Platinum is a face-centred cubic metal in which each atom has twelve neighbours about 2.77 Å away, bound by nearly full 5d bands and a broad s band. Compression along [111], across the close-packed planes and with no sideways give, is resisted by the longitudinal constant $C_{[111]}=(C_{11}+2C_{12}+4C_{44})/3$. Density-functional theory with the PBE functional puts this constant 40.2 GPa below the value measured on a thin film. That is the wrong direction: a perfect static crystal ought to be stiffer than a warm film with defects.

The measurement is from "Elastic constant of dielectric nano-thin films using three-layer resonance studied by picosecond ultrasonics" (2022, arXiv:2201.03743). A laser pulse makes a platinum film ring through its thickness at about 130 GHz. The frequency, the thickness from X-ray reflectivity and an assumed bulk density then give the constant. The film, a single layer made as a reference for platinum–nickel oxide stacks, was sputtered on (0001) sapphire at 706 K. That is the deposition temperature; the temperature of the measurement is not stated and is taken here to be room temperature.

The calculations were made with VASP. PBE is the common starting point, expected to stretch the bonds of heavy metals and so soften them. PBEsol has the same formal cost and is designed for better lattice constants. Elastic constants with LDA and r2SCAN were also planned but did not finish in time, so two gradient-corrected functionals carry the comparison.

| quantity | level | computed | measured | computed − measured | CPU time in min (processor) |
| --- | --- | --- | --- | --- | --- |
| longitudinal elastic constant along [111] (GPa) | PBE | 337.4 | 377.6 ± 4.7 | −40.2 (−10.6 %) | 69 (Xeon 8488C) |
|  | PBEsol | 396.7 |  | +19.1 (+5.1 %) | 47 (Xeon 6975P) |

The settings come first. In the PBEsol run below, the first step relaxes the cell (`IBRION = 2`, `ISIF = 3`). The second applies small strains of both signs and reads the stress (`IBRION = 6`, `NFREE = 2`). The result stands under `TOTAL ELASTIC MODULI`, in kilobar: the XX–XX, XX–YY and XY–XY entries, divided by ten, are $C_{11}$, $C_{12}$ and $C_{44}$.

Input:

```
=== INCAR.step1 ===
  PREC = Accurate
  ENCUT = 600
  EDIFF = 1E-8
  ISMEAR = 1
  SIGMA = 0.2
  LREAL = False
  LASPH = True
  NELM = 80
  ALGO = Fast
  ISIF = 3
  LWAVE = False
  LCHARG = False
  GGA = PS
  KPAR = 2
  IBRION = 2
  NSW = 40
  EDIFFG = -0.002
=== INCAR.step2 ===
  PREC = Accurate
  ENCUT = 600
  EDIFF = 1E-8
  ISMEAR = 1
  SIGMA = 0.2
  LREAL = False
  LASPH = True
  NELM = 80
  ALGO = Fast
  ISIF = 3
  LWAVE = False
  LCHARG = False
  GGA = PS
  KPAR = 2
  IBRION = 6
  NFREE = 2
  POTIM = 0.015
  NSW = 1
=== KPOINTS ===
regular mesh
0
Gamma
  30 30 30
=== POSCAR at the start ===
Pt
1.0
    0.0000000000      1.9579378808      1.9579378808
    1.9579378808      0.0000000000      1.9579378808
    1.9579378808      1.9579378808      0.0000000000
  Pt
     1
Direct
     0.0000000000000000    0.0000000000000000    0.0000000000000000
=== PAW datasets ===
Pt (PBE set)
[the cell comes from an earlier relaxation]
```

Command:

```
cp INCAR.step1 INCAR
mpirun -np 2 vasp_std > vasp.out
cp CONTCAR POSCAR
cp INCAR.step2 INCAR
mpirun -np 2 vasp_std > vasp.out
```

Printed output ([...] marks what is left out):

```
--- OSZICAR ---
[last line of the first step]
   3 F= -.69645808E+01 E0= -.69637362E+01  d E =-.144869E-05
--- OUTCAR ---
The static configuration has the point symmetry O_h .
 Subroutine INISYM returns: Found 48 space group operations
 Found    752 irreducible k-points:
   k-points           NKPTS =    752   k-points in BZ     NKDIM =    752   number of bands    NBANDS=      9
[...]
 TOTAL ELASTIC MODULI (kBar)
 Direction    XX          YY          ZZ          XY          YZ          ZX
 XX        3615.0031   2547.9511   2547.9511      0.0000     -0.0000     -0.0000
 YY        2547.9511   3615.0031   2547.9511      0.0000     -0.0000      0.0000
 ZZ        2547.9511   2547.9511   3615.0031      0.0000      0.0000      0.0000
 XY           0.0000      0.0000      0.0000    797.3799      0.0000      0.0000
 YZ          -0.0000     -0.0000      0.0000      0.0000    797.3799      0.0000
 ZX          -0.0000      0.0000      0.0000      0.0000      0.0000    797.3799
[...]
```

It took 24 min of wall time (47 min of CPU time) on 2 MPI ranks of Intel Xeon 6975P-C (Granite Rapids), shared host; peak memory 2 GiB.

Platinum has a high and steep density of states at the Fermi level, so mesh and smearing deserve suspicion, above all for $C_{44}$. The mesh is dense, and `F` and `E0` in the last line of the first step differ by less than 0.001 eV, so the smearing of 0.2 eV barely disturbs the energy. This does not prove the shear constant converged; a repeat with half the smearing and a finer mesh would. But the PBE run used the same cutoff, mesh and smearing, and such an error would have to differ greatly between the two functionals to produce the 59.3 GPa that separates them.

The same holds for spin-orbit coupling, which neither run includes. In a 5d metal it may change moduli by a few per cent, but it should act on both levels much alike.

The missing temperature makes matters worse for PBE. Thermal and zero-point motion soften a metal by perhaps 1 to 5 %, so a static calculation should come out somewhat above experiment. PBEsol does; PBE lies 10.6 % below.

What does differ between the runs is the cell. In the earlier relaxations on a 16×16×16 mesh, PBE reaches a lattice constant of 3.967 Å and PBEsol 3.916 Å, against 3.922 Å in the deposited reference structure; the elastic runs shift these by less than 0.001 Å. In volume, PBE is 3.5 % larger and PBEsol 0.5 % smaller than that entry, whose conditions are not stated. If it is a warm crystal, thermal expansion would excuse PBEsol's shortfall and add to PBE's excess. The constant can also be written as the bulk modulus plus $\tfrac{4}{3}C_{44}$, which shows where the softness sits. The bulk modulus is 250.1 GPa with PBE and 290.4 GPa with PBEsol, and this accounts for about 40 of the 59.3 GPa; the shear term supplies the rest. As a rough rule, the bulk modulus of such a metal falls by 5 % for each per cent of added volume. The larger PBE cell is therefore more than enough to explain the 14 % drop in bulk modulus. This is an argument from theory; a PBE elastic tensor computed at the reference lattice constant would test it.

The experiment remains, and here the choice of film matters. On oxidised silicon, a platinum film deposited at the same temperature gave 357.4 ± 2.8 GPa, about 20 GPa less than on sapphire. Against that film PBE is about 20 GPa too low and PBEsol about 39 GPa too high, so the order of the two is reversed. The other platinum films lie between 357.6 and 369.9 GPa. PBE is below them all, though the widest error bar, 362.2 ± 36.0 GPa, reaches it; that bar and the one on 369.9 ± 30.8 GPa also reach up to PBEsol. PBEsol, for its part, misses the sapphire film by about four times that film's own error bar of 4.7 GPa. The authors do speak of typical measurement deviations of about 5 %, as large as this miss, but in a passage on the error of the nickel oxide constant. The films alone cannot decide between the functionals.

A bulk crystal is the fairer judge of a bulk calculation. The paper takes 384.7 GPa along [111] from earlier work, without saying whether it was measured. The usual room-temperature constants of single crystals, recalled as 347, 251 and 76.5 GPa, combine to almost the same figure. Against the cited value PBE is about 47 GPa too low and PBEsol 12.0 GPa too high, about 3 %. That is inside the general allowance for temperature, but platinum's low-temperature constants, as recalled, put its own softening towards the lower end of that range, so temperature explains most of the excess rather than all of it.

The further gap of about 7 GPa between bulk and the sapphire film is easily lost in a film. The constant goes as the square of the thickness, so the 1 % uncertainty stated for reflectivity means 2 % here. Grains with [100] along the normal would also lower it, since $C_{11}$ in the output is only 361.5 GPa. In the paper's platinum–nickel oxide stacks the corresponding diffraction peak vanishes at high deposition temperature, so this is a minor suspect for the 706 K film. The authors note that metal films are usually 5 to 30 % softer than bulk; this one is unusually close to it. Why the substrate shifts the result by 20 GPa stays open. For nickel oxide the authors blame differences in crystallinity and interface structure, but there the films on sapphire are the softer ones. The thickness error can go either way but is far too small to cover the PBE miss; defects and stray grains make a film softer than the ideal crystal, so they cannot excuse PBE either.

The one setting that was varied, and that moves the result so far, is a single line of the input, `GGA = PS`. Without it VASP would take the functional of the dataset, which is PBE. With cutoff, mesh and smearing unchanged, that choice moves the constant from 337.4 to 396.7 GPa.
